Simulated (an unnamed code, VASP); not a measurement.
## InSe: VASP beside the unnamed code

One calculation is typed for both programs; each brings its own data sets. How far apart do they land? The cell is taken from a series of runs on this material, whose earlier steps may have relaxed, scaled, displaced or heated it; both programs get it as it stands.

Method: plane waves, with VASP 6.6.1 beside it; r2SCAN, spin-orbit coupling, in the unnamed code.

## Step 1: The starting structure

It takes space group P6_3/mmc (No. 194, hexagonal). Conventional cell: a = 4.027 Å, b = 4.027 Å, c = 16.795 Å, α = 90.00°, β = 90.00°, γ = 120.00°. Nearest to In lie 3 Se at 2.66 Å and 1 In at 2.79 Å. Se has 3 In at 2.66 Å nearest. Farther neighbours and most contacts between anions are not listed.

## Step 2: VASP: single point, r2SCAN, spin-orbit coupling

A single point takes one fixed geometry, so differences don't come from the geometry; what else differs is listed under the comparison.

Lines of VASP's logs that name or quote its potential files are left out.

The input, INCAR:

```
SYSTEM = InSe
PREC = Accurate
ENCUT = 550
EDIFF = 1E-06
NELM = 200
ISMEAR = -1
SIGMA = 0.02
LREAL = .FALSE.
ALGO = Normal
METAGGA = R2SCAN
LASPH = .TRUE.
LNONCOLLINEAR = .TRUE.
MAGMOM = 0 0 0 0 0 0 0 0 0 0 0 0 0 0 0 0 0 0 0 0 0 0 0 0
NBANDS = 94
GGA_COMPAT = .FALSE.
LSORBIT = .TRUE.
LORBIT = 11
LWAVE = .FALSE.
LCHARG = .FALSE.
ISIF = 2
EFERMI = MIDGAP
LMIXTAU = .TRUE.
```

The input, POSCAR:

```
InSe
1.0
    4.0275000000      0.0000000000      0.0000000000
   -2.0137500000      3.4879170000      0.0000000000
    0.0000000000      0.0000000000     16.7950000000
In Se
4 4
Direct
    0.3333333333      0.6666666667      0.1668643272
    0.6666666667      0.3333333333      0.6668643272
    0.3333333333      0.6666666667      0.3331356728
    0.6666666667      0.3333333333      0.8331356728
    0.3333333333      0.6666666667      0.5901956818
    0.6666666667      0.3333333333      0.0901956818
    0.3333333333      0.6666666667      0.9098043182
    0.6666666667      0.3333333333      0.4098043182
```

The input, KPOINTS:

```
Automatic mesh
0
Gamma
6 6 2
0 0 0
```

Potentials, in the order of the species: In_d and Se (PBE family, release 64).

Launch:

```sh
export OMP_NUM_THREADS=3
mpirun -np 1 vasp_ncl
```

Numbers of over 12 decimals in the logs are rounded to 6 here.

Output:

```text
[banner, memory and clock lines left out]
running    1 mpi-ranks, on    1 nodes
 distrk:  each k-point on    1 cores,    1 groups
 distr:  one band on    1 cores,    1 groups
 Offloading initialized ...    1 GPUs detected
 POSCAR found type information on POSCAR InSe
 POSCAR found :  2 types and       8 ions
|                                                                             |
|               ----> ADVICE to this user running VASP <----                  |
|                                                                             |
|     You enforced a specific xc type in the INCAR file but a different       |
|     [... a line on the potential file left out ...]
|     I HOPE YOU KNOW WHAT YOU ARE DOING!                                     |
|                                                                             |

 LDA part: xc-table for (None), standard interpolation
 POSCAR, INCAR and KPOINTS ok, starting setup
 FFT: planning ... GRIDC
 FFT: planning ... GRID_SOFT
 FFT: planning ... GRID
 WAVECAR not read
 entering main loop
       N       E                     dE             d eps       ncg     rms          rms(c)
DAV:   1     0.759751205761E+03    0.75975E+03   -0.34553E+04  2646   0.191E+03
DAV:   2     0.263129723199E+01   -0.75712E+03   -0.73644E+03  2632   0.518E+02
DAV:   3    -0.152126326414E+03   -0.15476E+03   -0.14729E+03  3016   0.230E+02
DAV:   4    -0.167244819193E+03   -0.15118E+02   -0.14895E+02  3208   0.687E+01
DAV:   5    -0.167826900397E+03   -0.58208E+00   -0.57943E+00  3192   0.135E+01    0.159E+01
DAV:   6    -0.153017528588E+03    0.14809E+02   -0.65648E+00  3426   0.421E+01    0.671E+00
DAV:   7    -0.153075343059E+03   -0.57814E-01   -0.18022E+00  3328   0.651E+00    0.344E+00
DAV:   8    -0.153112587582E+03   -0.37245E-01   -0.83671E-02  3752   0.263E+00    0.150E+00
DAV:   9    -0.153120068744E+03   -0.74812E-02   -0.20515E-02  3576   0.730E-01    0.594E-01
DAV:  10    -0.153120957824E+03   -0.88908E-03   -0.38950E-03  3304   0.665E-01    0.242E-01
DAV:  11    -0.153121373194E+03   -0.41537E-03   -0.72949E-04  3816   0.186E-01    0.100E-01
DAV:  12    -0.153121439914E+03   -0.66721E-04   -0.20906E-04  3128   0.888E-02    0.379E-02
DAV:  13    -0.153121446369E+03   -0.64541E-05   -0.16389E-05  4120   0.234E-02    0.330E-02
DAV:  14    -0.153121447135E+03   -0.76637E-06   -0.25381E-06  2520   0.817E-03
   1 F= -.15312145E+03 E0= -.15312145E+03  d E =-.729473E-10  mag=     0.0000    -0.0000     0.0000
```

From OUTCAR (step 2):

```text
ion  position               nearest neighbor table
   1  0.333  0.667  0.167-   6 2.66   6 2.66   6 2.66   3 2.79
   2  0.667  0.333  0.667-   5 2.66   5 2.66   5 2.66   4 2.79
   3  0.333  0.667  0.333-   8 2.66   8 2.66   8 2.66   1 2.79
   4  0.667  0.333  0.833-   7 2.66   7 2.66   7 2.66   2 2.79
   5  0.333  0.667  0.590-   2 2.66   2 2.66   2 2.66
   6  0.667  0.333  0.090-   1 2.66   1 2.66   1 2.66
   7  0.333  0.667  0.910-   4 2.66   4 2.66   4 2.66
   8  0.667  0.333  0.410-   3 2.66   3 2.66   3 2.66

  LATTYP: Found a hexagonal cell.
 ALAT       =     4.0275000000
 C/A-ratio  =     4.1700806952

 Subroutine GETGRP returns: Found 24 space group operations
 (whereof 12 operations were pure point group operations)

The static configuration has the point symmetry D_3d.
 The point group associated with its full space group is D_6h.

 Found     14 irreducible k-points:

   k-points           NKPTS =     14   k-points in BZ     NKDIM =     14   number of bands    NBANDS=     94

   dimension x,y,z NGX =    32 NGY =   32 NGZ =  128
   dimension x,y,z NGXF=    64 NGYF=   64 NGZF=  256

   ENCUT  =  550.0 eV  40.42 Ry    6.36 a.u.   7.70  7.70 32.12*2*pi/ulx,y,z

   NELECT =      76.0000    total number of electrons

 k-points in reciprocal lattice and weights: Automatic mesh
   0.00000000  0.00000000  0.00000000       0.014
   0.16666667  0.00000000  0.00000000       0.083
   0.33333333  0.00000000  0.00000000       0.083
   0.50000000  0.00000000  0.00000000       0.042
   0.16666667  0.16666667  0.00000000       0.083
   0.33333333  0.16666667  0.00000000       0.167
   0.33333333  0.33333333  0.00000000       0.028
   0.00000000  0.00000000  0.50000000       0.014
   0.16666667  0.00000000  0.50000000       0.083
[...]
0.33333333  0.16666667  0.50000000       0.167
   0.33333333  0.33333333  0.50000000       0.028

 average (electrostatic) potential at core
       1-102.9144       2-102.9144       3-102.9144       4-102.9144       5 -58.5643
       6 -58.5643       7 -58.5643       8 -58.5643

 E-fermi :   4.1956

 k-point     1 :       0.0000    0.0000    0.0000
  band No.  band energies     occupation
    ...
     72       2.6901      1.00000
     73       2.7680      1.00000
     74       2.7680      1.00000
     75       3.8043      1.00000
     76       3.8043      1.00000
     77       4.5868      0.00000
     78       4.5868      0.00000
     79       5.8653      0.00000
     80       5.8653      0.00000
     81       6.3588      0.00000
    ...

 k-point     2 :       0.1667    0.0000    0.0000
  band No.  band energies     occupation
    ...
     72       2.3691      1.00000
     73       2.7170      1.00000
     74       2.7170      1.00000
     75       3.5445      1.00000
     76       3.5445      1.00000
     77       5.7560      0.00000
     78       5.7560      0.00000
     79       6.2573      0.00000
     80       6.2573      0.00000
     81       6.7447      0.00000
    ...

 k-point     3 :       0.3333    0.0000    0.0000
  band No.  band energies     occupation
    ...
     72       1.9056      1.00000
     73       2.5560      1.00000
     74       2.5560      1.00000
     75       2.7315      1.00000
     76       2.7315      1.00000
     77       5.5152      0.00000
     78       5.5152      0.00000
     79       5.7250      0.00000
     80       5.7250      0.00000
     81       6.1901      0.00000
    ...

  Total        0.2440124      0.2440124      0.3499751      0.0000000     -0.0000000      0.0000000
  in kB        1.6570699      1.6570696      2.3766544      0.0000000     -0.0000000      0.0000000
  external PRESSURE =       1.8969313 kB  Pullay stress =       0.0000000 kB

  energy-cutoff  :      550.00
  volume of cell :      235.93
      direct lattice vectors                 reciprocal lattice vectors
     4.027500000  0.000000000  0.000000000     0.248292986  0.143352035 -0.000000000
    -2.013750000  3.487917000  0.000000000     0.000000000  0.286704070  0.000000000
     0.000000000  0.000000000 16.795000000     0.000000000 -0.000000000  0.059541530

 POSITION                                       TOTAL-FORCE (eV/Angst)
 -----------------------------------------------------------------------------------
     -0.00000      2.32528      2.80249        -0.000000      0.000000     -0.119183
      2.01375      1.16264     11.19999        -0.000000      0.000000     -0.119183
     -0.00000      2.32528      5.59501         0.000000     -0.000000      0.119183
      2.01375      1.16264     13.99251         0.000000     -0.000000      0.119183
     -0.00000      2.32528      9.91234        -0.000000     -0.000000      0.224897
      2.01375      1.16264      1.51484         0.000000      0.000000      0.224897
     -0.00000      2.32528     15.28016         0.000000     -0.000000     -0.224897
      2.01375      1.16264      6.88266        -0.000000      0.000000     -0.224897
 -----------------------------------------------------------------------------------
    total drift:                                0.000000      0.000000     -0.000000

  FREE ENERGIE OF THE ION-ELECTRON SYSTEM (eV)
  ---------------------------------------------------
  free  energy   TOTEN  =      -153.1214471349 eV

  energy  without entropy=     -153.1214471349  energy(sigma->0) =     -153.12144713

 Spin-Orbit-Coupling matrix elements
 Ion:    1  E_soc:     -0.0667028
 Ion:    2  E_soc:     -0.0667028
 Ion:    3  E_soc:     -0.0667028
 Ion:    4  E_soc:     -0.0667028
 Ion:    5  E_soc:     -0.0389984
 Ion:    6  E_soc:     -0.0389984
 Ion:    7  E_soc:     -0.0389984
 Ion:    8  E_soc:     -0.0389984

 total charge
# of ion       s       p       d       tot
------------------------------------------
    1        0.848   0.689   9.884  11.420
    2        0.848   0.689   9.884  11.420
    3        0.848   0.689   9.884  11.420
    4        0.848   0.689   9.884  11.420
    5        1.469   2.381   0.023   3.873
    6        1.469   2.381   0.023   3.873
    7        1.469   2.381   0.023   3.873
    8        1.469   2.381   0.023   3.873
--------------------------------------------------
tot          9.267  12.280  39.625  61.172

 magnetization (x)
# of ion       s       p       d       tot
------------------------------------------
    1       -0.000  -0.000   0.000  -0.000
    2        0.000   0.000  -0.000  -0.000
    3        0.000   0.000   0.000   0.000
    4        0.000  -0.000  -0.000  -0.000
    5       -0.000   0.000  -0.000   0.000
    6        0.000  -0.000  -0.000  -0.000
    7        0.000   0.000   0.000   0.000
    8       -0.000   0.000   0.000   0.000
--------------------------------------------------
tot          0.000  -0.000  -0.000  -0.000

 magnetization (y)
# of ion       s       p       d       tot
------------------------------------------
    1        0.000  -0.000   0.000  -0.000
    2        0.000   0.000   0.000   0.000
    3       -0.000   0.000   0.000   0.000
    4        0.000   0.000   0.000   0.000
    5        0.000   0.000   0.000   0.000
    6        0.000   0.000   0.000   0.000
    7        0.000   0.000   0.000   0.000
    8       -0.000   0.000   0.000  -0.000
--------------------------------------------------
tot          0.000   0.000   0.000   0.000

 magnetization (z)
# of ion       s       p       d       tot
------------------------------------------
    1        0.000   0.000   0.000   0.000
    2        0.000   0.000   0.000   0.000
    3        0.000   0.000   0.000   0.000
    4        0.000   0.000   0.000   0.000
    5        0.000   0.000   0.000   0.000
    6        0.000   0.000   0.000   0.000
    7        0.000   0.000   0.000   0.000
    8        0.000   0.000   0.000   0.000
--------------------------------------------------
tot          0.000   0.000   0.000   0.000

[... 3 further parts left out ...]
```

The run ends at a pressure of 0.19 GPa, with forces up to 0.22 eV/Å.

(Part 1 of 2 ends here.)

[Lines on the potential files, build, host, timing and source positions are cut from VASP's logs without a mark.]

[Logs are printed without paths, hosts, clocks, repeated set-up lines and the standing remarks that a program may print on its own settings, such as how far it seeks lower states.]

[Hosts, paths, dates, database ids (printed as entryN), source tags and the programs' standing remarks are cut or masked in the printed files.]

[VASP runs that did not converge can be left out without a line of their own.]
